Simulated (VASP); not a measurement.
# CuSn3 (I4/mmm) in VASP: further runs

The runs below take CuSn3 through single point, with PBE.

All numbers are computed with VASP 6.6.1; they aren't measurements. Logs are shortened: lines on timing, memory, paths and dates and some standing lists are left out, and cuts for length are marked.

### 1 The cell of the first run

Symmetry: I4/mmm, No. 139, tetragonal system. The conventional cell has a = 4.840 Å, b = 4.840 Å, c = 9.270 Å, α = 90.00°, β = 90.00°, γ = 90.00°. Within 4.4 Å of Cu (site symmetry 4/mmm) lie 12 Sn at 3.35 to 3.42 Å. Sn (site symmetry -4m2) has 4 Cu at 3.35 Å and 8 Sn at 3.35 to 3.42 Å within 4.4 Å. Sn (site symmetry 4/mmm) has 8 Sn at 3.35 Å and 4 Cu at 3.42 Å within 4.4 Å.

### 2 Single point, PBE (Pb replaced by Sn, lengths x 0.978, strained)

The input, INCAR:

```
ALGO     = Normal         # electronic algorithm
EDIFF    = 1E-7           # SCF threshold, eV
ENCUT    = 520            # plane-wave cutoff, eV
GGA      = PE             # functional
ISIF     = 2              # what is computed and relaxed
ISMEAR   = 0              # smearing method
LASPH    = T              # aspherical terms in the spheres
LCHARG   = F              # write CHGCAR
LREAL    = F              # projectors in reciprocal space
LWAVE    = F              # write WAVECAR
NBANDS   = 34             # bands
NELM     = 100            # most SCF steps
PREC     = Accurate       # precision mode
SIGMA    = 0.1            # smearing width, eV
```

The input, KPOINTS:

```
k-points
0
Gamma
  12 12 12
```

The input, POSCAR:

```
CuSn3
1.0
   -2.4199689183      2.4199689183      4.6351223237
    2.4199689183     -2.4199689183      4.6351223237
    2.4199689183      2.4199689183     -4.6351223237
Cu Sn
1 3
Direct
    0.0000000000      0.0000000000      0.0000000000
    0.7500000000      0.2500000000      0.5000000000
    0.2500000000      0.7500000000      0.5000000000
    0.5000000000      0.5000000000      0.0000000000
```

Potentials or basis: VASP PAW PBE potentials, release 64 (Cu, Sn_d).

Launch:

```
cat potpaw_PBE.64/Cu/POTCAR potpaw_PBE.64/Sn_d/POTCAR > POTCAR
mpirun -np 1 vasp_std > vasp.out
```

OUTCAR:

```text
EDIFF = 1E-7
   ENCUT = 520
   GGA = PE
   ISIF = 2
   ISMEAR = 0
   LASPH = T
   LREAL = F
   NELM = 100
   PREC = Accurate

 ion  position               nearest neighbor table
   1  0.000  0.000  0.000-
   2  0.750  0.250  0.500-   4 3.35   4 3.35   4 3.35   4 3.35   3 3.42   3 3.42   3 3.42   3 3.42

   3  0.250  0.750  0.500-   4 3.35   4 3.35   4 3.35   4 3.35   2 3.42   2 3.42   2 3.42   2 3.42

   4  0.500  0.500  0.000-   3 3.35   2 3.35   2 3.35   3 3.35   2 3.35   3 3.35   3 3.35   2 3.35

  LATTYP: Found a body centered tetragonal cell.
 ALAT       =     4.8399378366
 C/A-ratio  =     1.9153644035

  Lattice vectors:

 A1 = (  -2.4199689183,   2.4199689183,   4.6351223237)
 A2 = (   2.4199689183,  -2.4199689183,   4.6351223237)
 A3 = (   2.4199689183,   2.4199689183,  -4.6351223237)

Analysis of symmetry for initial positions (statically):
=====================================================================
 Subroutine PRICEL returns:
 Original cell was already a primitive cell.

 Routine SETGRP: Setting up the symmetry group for a
 body centered tetragonal supercell.

 Subroutine GETGRP returns: Found 16 space group operations
 (whereof 16 operations were pure point group operations)
 out of a pool of 16 trial point group operations.

The static configuration has the point symmetry D_4h.

Analysis of symmetry for dynamics (positions and initial velocities):
=====================================================================
 Subroutine PRICEL returns:
 Original cell was already a primitive cell.

 Routine SETGRP: Setting up the symmetry group for a
 body centered tetragonal supercell.

 Subroutine GETGRP returns: Found 16 space group operations
 (whereof 16 operations were pure point group operations)
 out of a pool of 16 trial point group operations.

The dynamic configuration has the point symmetry D_4h.

 Subroutine INISYM returns: Found 16 space group operations
 (whereof 16 operations are pure point group operations),
 and found     1 'primitive' translations

----------------------------------------------------------------------------------------

                                     Primitive cell

  volume of cell :     108.5777

  direct lattice vectors                    reciprocal lattice vectors
    -2.419968918  2.419968918  4.635122324     0.000000000  0.206614224  0.107872018
     2.419968918 -2.419968918  4.635122324     0.206614224  0.000000000  0.107872018
     2.419968918  2.419968918 -4.635122324     0.206614224  0.206614224  0.000000000

  length of vectors
     5.761671466  5.761671466  5.761671466     0.233078978  0.233078978  0.292196638

  position of ions in fractional coordinates (direct lattice)
     0.000000000  0.000000000  0.000000000
     0.750000000  0.250000000  0.500000000
     0.250000000  0.750000000  0.500000000
     0.500000000  0.500000000  0.000000000

  ion indices of the primitive-cell ions
   primitive index   ion index
                 1           1
                 2           2
                 3           3
                 4           4

----------------------------------------------------------------------------------------

 KPOINTS: k-points

Automatic generation of k-mesh.
 Grid dimensions read from file:
 generate k-points for:   12   12   12

 Generating k-lattice:

  Cartesian coordinates                     Fractional coordinates (reciprocal lattice)
     0.000000000  0.017217852  0.008989335     0.083333333  0.000000000 -0.000000000
     0.017217852  0.000000000  0.008989335     0.000000000  0.083333333 -0.000000000
     0.017217852  0.017217852  0.000000000     0.000000000  0.000000000  0.083333333

  Length of vectors
     0.019423248  0.019423248  0.024349720

  Shift w.r.t. Gamma in fractional coordinates (k-lattice)
     0.000000000  0.000000000  0.000000000

 Subroutine IBZKPT returns following result:
 ===========================================

 Found    163 irreducible k-points:

 Following reciprocal coordinates:
            Coordinates               Weight
  0.000000  0.000000  0.000000      1.000000
  0.083333 -0.000000  0.000000      8.000000
  0.166667  0.000000  0.000000      8.000000
  0.250000 -0.000000  0.000000      8.000000
  0.333333  0.000000 -0.000000      8.000000
  0.416667  0.000000  0.000000      8.000000
[... 16 lines left out ...]
  0.500000  0.166667  0.000000     16.000000
 -0.416667  0.166667  0.000000     16.000000
 [... further k-points ...]
   k-points           NKPTS =    163   k-points in BZ     NKDIM =    163   number of bands    NBANDS=     34
   number of dos      NEDOS =    301   number of ions     NIONS =      4
   total plane-waves  NPLWV = 110592
   dimension x,y,z NGX =    48 NGY =   48 NGZ =   48
   dimension x,y,z NGXF=    96 NGYF=   96 NGZF=   96
   ions per type =               1   3
   NGX,Y,Z   is equivalent  to a cutoff of  13.85, 13.85, 13.85 a.u.
   NGXF,Y,Z  is equivalent  to a cutoff of  27.70, 27.70, 27.70 a.u.
 SYSTEM =  unknown system
   PREC   = accura    normal or accurate (medium, high low for compatibility)
   ISTART =      0    job   : 0-new  1-cont  2-samecut
   ICHARG =      2    charge: 1-file 2-atom 10-const
   ISPIN  =      1    spin polarized calculation?
   LNONCOLLINEAR =      F non collinear calculations
   LSORBIT =      F    spin-orbit coupling
   LASPH  =      T    aspherical Exc in radial PAW
   ENCUT  =  520.0 eV  38.22 Ry    6.18 a.u.  10.71 10.71 10.71*2*pi/ulx,y,z
   NELM   =    100;   NELMIN=  2; NELMDL= -5     # of ELM steps
   EDIFF  = 0.1E-06   stopping-criterion for ELM
   LREAL  =      F    real-space projection
   EDIFFG = 0.1E-05   stopping-criterion for IOM
   NSW    =      0    number of steps for IOM
   IBRION =     -1    ionic relax: 0-MD 1-quasi-New 2-CG
   NFREE  =      0    steps in history (QN), initial steepest desc. (CG)
   ISIF   =      2    stress and relaxation
   ISYM   =      2    0-nonsym 1-usesym 2-fastsym
   POTIM  = 0.5000    time-step for ionic-motion
   TEBEG  =    0.0;   TEEND  =   0.0 temperature during run
   PSTRESS=    0.0 pullay stress
   NELECT =      53.0000    total number of electrons
   NUPDOWN=      -1.0000    fix difference up-down
   EMIN   =  10.00;   EMAX   =-10.00  energy-range for DOS
   EFERMI =   0.00;   METHOD = LEGACY
   ISMEAR =     0;   SIGMA  =   0.10  broadening in eV -4-tet -1-fermi 0-gaus
   EFERMI_NEDOS =   21; number of points for ismear=-14 and -15
   IALGO  =     38    algorithm
   IMIX   =      4    mixing-type and parameters
     AMIX     =   0.40;   BMIX     =  1.00
     AMIX_MAG =   1.60;   BMIX_MAG =  1.00
  volume/ion in A,a.u.               =      27.14       183.18
  Fermi-wavevector in a.u.,A,eV,Ry     =   1.289001  2.435858 22.606395  1.661523
  Thomas-Fermi vector in A             =   2.420920
   LORBIT       =      0    0 simple, 1 ext, 2 COOP (PROOUT), +10 PAW based schemes
   GGA     = PE    functional components
   LHFCALC =     F    Hartree Fock is set to
   AEXX    =    0.0000 exact exchange contribution
   IVDW    =     0    specifies the selected vdW correction
   LEPSILON=     F    determine dielectric tensor
   LRPA    =     F    only Hartree local field effects (RPA)
 non-spin polarized calculation
 Gauss-broadening in eV      SIGMA  =   0.10
  energy-cutoff  :      520.00
  volume of cell :      108.58
 maximum number of plane-waves:      2956
 NGX is ok and might be reduce to    48
   NGX = 21   NGY = 21   NGZ = 21

 number of electron      53.0000009 magnetization

 Free energy of the ion-electron system (eV)
  ---------------------------------------------------
  ext. energy  EPLUGINS =         0.00000000
  ---------------------------------------------------
  free energy    TOTEN  =       -14.14535864 eV

  energy without entropy =      -14.13413076  energy(sigma->0) =      -14.13974470

 E-fermi :   6.4003     XC(G=0):  -9.9690

 val. band max:        6.3991850430   @ k =  -0.0833   0.3333   0.0833
 cond. band min:       6.4078160175   @ k =  -0.4167  -0.4167   0.1667
 fundamental gap:      0.0086309745
 Fermi energy:         6.4003431811

 k-point     1 :       0.0000    0.0000    0.0000
  band No.  band energies     occupation
      1     -15.1978      2.00000
      2     -15.1469      2.00000
      3     -15.1375      2.00000
      4     -15.1375      2.00000
      5     -15.1358      2.00000
      6     -15.1102      2.00000
[... 26 lines left out ...]
     33       9.5471      0.00000
     34      12.6821      0.00000

 k-point     2 :       0.0833   -0.0000    0.0000
  band No.  band energies     occupation
      1     -15.1945      2.00000
      2     -15.1471      2.00000
      3     -15.1416      2.00000
      4     -15.1404      2.00000
      5     -15.1291      2.00000
      6     -15.1123      2.00000
[... 26 lines left out ...]
     33       9.3850      0.00000
     34      13.0393      0.00000

 k-point     3 :       0.1667    0.0000    0.0000
  band No.  band energies     occupation
      1     -15.1850      2.00000
      2     -15.1510      2.00000
      3     -15.1470      2.00000
      4     -15.1370      2.00000
      5     -15.1246      2.00000
      6     -15.1127      2.00000
[... 26 lines left out ...]
     33       9.5163      0.00000
     34      13.7726      0.00000
[... 704 lines left out ...]
 k-point    23 :       0.5000    0.1667    0.0000
  band No.  band energies     occupation
      1     -15.1602      2.00000
      2     -15.1435      2.00000
      3     -15.1304      2.00000
      4     -15.1220      2.00000
      5     -15.1147      2.00000
      6     -15.1069      2.00000
[... 26 lines left out ...]
     33      11.8091      0.00000
     34      12.1441      0.00000

 k-point    24 :      -0.4167    0.1667    0.0000
  band No.  band energies     occupation
      1     -15.1573      2.00000
      2     -15.1461      2.00000
      3     -15.1334      2.00000
      4     -15.1262      2.00000
      5     -15.1118      2.00000
      6     -15.1015      2.00000
[... 26 lines left out ...]
     33      11.6732      0.00000
     34      12.4501      0.00000

 [... further k-points ...]

------------------------ aborting loop because EDIFF is reached ----------------------------------------

  FORCE on cell =-STRESS in cart. coord.  units (eV):
  Direction    XX          YY          ZZ          XY          YZ          ZX
  --------------------------------------------------------------------------------------
  -------------------------------------------------------------------------------------
  Total       -3.5359034     -3.5359034     -3.3235208      0.0000000      0.0000000      0.0000000
  in kB      -52.1759317    -52.1759317    -49.0420052      0.0000000      0.0000000      0.0000000
  external PRESSURE =     -51.1312895 kB  Pullay stress =       0.0000000 kB

 VOLUME and BASIS-vectors are now :
 -----------------------------------------------------------------------------
  energy-cutoff  :      520.00
  volume of cell :      108.58
      direct lattice vectors                 reciprocal lattice vectors
    -2.419968918  2.419968918  4.635122324     0.000000000  0.206614224  0.107872018
     2.419968918 -2.419968918  4.635122324     0.206614224  0.000000000  0.107872018
     2.419968918  2.419968918 -4.635122324     0.206614224  0.206614224  0.000000000

 POSITION                                       TOTAL-FORCE (eV/Angst)
 -----------------------------------------------------------------------------------
      0.00000      0.00000      0.00000         0.000000      0.000000      0.000000
      0.00000      2.41997      2.31756        -0.000000     -0.000000     -0.000000
      2.41997      0.00000      2.31756        -0.000000      0.000000     -0.000000
      0.00000      0.00000      4.63512         0.000000      0.000000      0.000000
 -----------------------------------------------------------------------------------
    total drift:                                0.000000     -0.000000      0.000000

  FREE ENERGIE OF THE ION-ELECTRON SYSTEM (eV)
  ---------------------------------------------------
  free  energy   TOTEN  =       -14.1453586382 eV

  energy  without entropy=      -14.1341307569  energy(sigma->0) =      -14.13974470
```

Run time: 14 min. Hardware: 1 thread of Intel Xeon Platinum 8488C (Sapphire Rapids), shared host; peak memory 0.67 GiB.

What came out:

- Free energy: -14.1454 eV
- Pressure: -5.1 GPa
- Band gap on the k mesh: zero (an odd number of electrons rules out a gap without spin polarisation)

Levels at points of the mesh, in eV from the Fermi level:
```tsv
k point	band 22	band 23	band 24	band 25	band 26	band 27	band 28	band 29	band 30	band 31
(0.00, 0.00, 0.00)	-2.44	-2.15	-1.98	-0.81	-0.81	-0.30	-0.30	0.35	0.82	1.21
(0.50, 0.00, 0.00)	-2.22	-2.12	-1.80	-0.56	-0.52	-0.50	-0.10	2.10	2.79	3.06
(0.50, 0.50, 0.00)	-2.34	-2.11	-2.08	-1.98	-1.95	1.00	1.15	1.65	1.82	5.47
(0.50, 0.50, 0.50)	-2.18	-2.18	-2.15	-1.95	-1.54	2.61	2.87	3.19	3.19	4.10
```

Caveat: the cell differs from its parent crystal (Pb replaced by Sn, lengths x 0.978, strained); the cell stands under tension; spin-orbit coupling is left out, which moves the levels of the heavy elements.

### 3 Single point, PBE (Pb replaced by Sn, lengths x 0.978, strained)

The input, INCAR:

```
PREC     = Accurate       # precision mode
ENCUT    = 520            # plane-wave cutoff, eV
EDIFF    = 1E-7           # SCF threshold, eV
ISMEAR   = 0              # smearing method
SIGMA    = 0.1            # smearing width, eV
LREAL    = F              # projectors in reciprocal space
LASPH    = T              # aspherical terms in the spheres
NELM     = 100            # most SCF steps
ALGO     = Normal         # electronic algorithm
ISIF     = 2              # what is computed and relaxed
LWAVE    = F              # write WAVECAR
LCHARG   = T              # write CHGCAR
GGA      = PE             # functional
LELF     = T              # ELF
LVHAR    = T            
NBANDS   = 34             # bands
```

The input, KPOINTS:

```
regular mesh
0
Gamma
  6 6 6
```

POSCAR is that of step 2.

Potentials or basis: VASP PAW PBE potentials, release 64 (Cu, Sn_d).

Launch:

```
cat potpaw_PBE.64/Cu/POTCAR potpaw_PBE.64/Sn_d/POTCAR > POTCAR
mpirun -np 1 vasp_std > vasp.out
```

OUTCAR:

```text
PREC = Accurate
   ENCUT = 520
   EDIFF = 1E-7
   ISMEAR = 0
   LREAL = F
   LASPH = T
   NELM = 100
   ISIF = 2
   GGA = PE

 ion  position               nearest neighbor table
   1  0.000  0.000  0.000-
   2  0.750  0.250  0.500-   4 3.35   4 3.35   4 3.35   4 3.35   3 3.42   3 3.42   3 3.42   3 3.42

   3  0.250  0.750  0.500-   4 3.35   4 3.35   4 3.35   4 3.35   2 3.42   2 3.42   2 3.42   2 3.42

[... 1090 lines left out ...]
  FORCE on cell =-STRESS in cart. coord.  units (eV):
  Direction    XX          YY          ZZ          XY          YZ          ZX
  --------------------------------------------------------------------------------------
  -------------------------------------------------------------------------------------
  Total       -3.6059985     -3.6059985     -3.1321751      0.0000000      0.0000000      0.0000000
  in kB      -53.2102567    -53.2102567    -46.2184996      0.0000000      0.0000000      0.0000000
  external PRESSURE =     -50.8796710 kB  Pullay stress =       0.0000000 kB

 VOLUME and BASIS-vectors are now :
 -----------------------------------------------------------------------------
  energy-cutoff  :      520.00
  volume of cell :      108.58
      direct lattice vectors                 reciprocal lattice vectors
    -2.419968918  2.419968918  4.635122324     0.000000000  0.206614224  0.107872018
     2.419968918 -2.419968918  4.635122324     0.206614224  0.000000000  0.107872018
     2.419968918  2.419968918 -4.635122324     0.206614224  0.206614224  0.000000000

 POSITION                                       TOTAL-FORCE (eV/Angst)
 -----------------------------------------------------------------------------------
      0.00000      0.00000      0.00000        -0.000000      0.000000     -0.000000
      0.00000      2.41997      2.31756        -0.000000      0.000000      0.000000
      2.41997      0.00000      2.31756         0.000000     -0.000000      0.000000
      0.00000      0.00000      4.63512        -0.000000      0.000000     -0.000000
 -----------------------------------------------------------------------------------
    total drift:                                0.000000     -0.000000      0.000000

  FREE ENERGIE OF THE ION-ELECTRON SYSTEM (eV)
  ---------------------------------------------------
  free  energy   TOTEN  =       -14.1672549253 eV

  energy  without entropy=      -14.1602641316  energy(sigma->0) =      -14.16375953
```

Run time: 2.7 min. Hardware: 1 thread of Intel Xeon Platinum 8488C (Sapphire Rapids), shared host; peak memory 0.36 GiB.

What came out:

```
Free energy            : -14.1673 eV
Pressure               : -5.1 GPa
Band gap on the k mesh : zero (an odd number of electrons rules out a gap without spin polarisation)
```

Levels at points of the mesh, in eV from the Fermi level:
```
           k point  band 22  band 23  band 24  band 25  band 26  band 27  band 28  band 29  band 30  band 31
(0.00, 0.00, 0.00)    -2.43    -2.15    -1.96    -0.79    -0.79    -0.29    -0.29     0.36     0.84     1.23
(0.50, 0.00, 0.00)    -2.21    -2.11    -1.79    -0.54    -0.51    -0.48    -0.08     2.13     2.80     3.08
(0.50, 0.50, 0.00)    -2.32    -2.10    -2.06    -1.97    -1.94     1.02     1.17     1.67     1.83     5.50
(0.50, 0.50, 0.50)    -2.17    -2.17    -2.14    -1.94    -1.53     2.64     2.89     3.21     3.21     4.13
```

Caveat: the cell differs from its parent crystal (Pb replaced by Sn, lengths x 0.978, strained); the cell stands under tension; spin-orbit coupling is left out, which moves the levels of the heavy elements.

The gap in the log of VASP goes by the Fermi energy; the results here count the filled bands.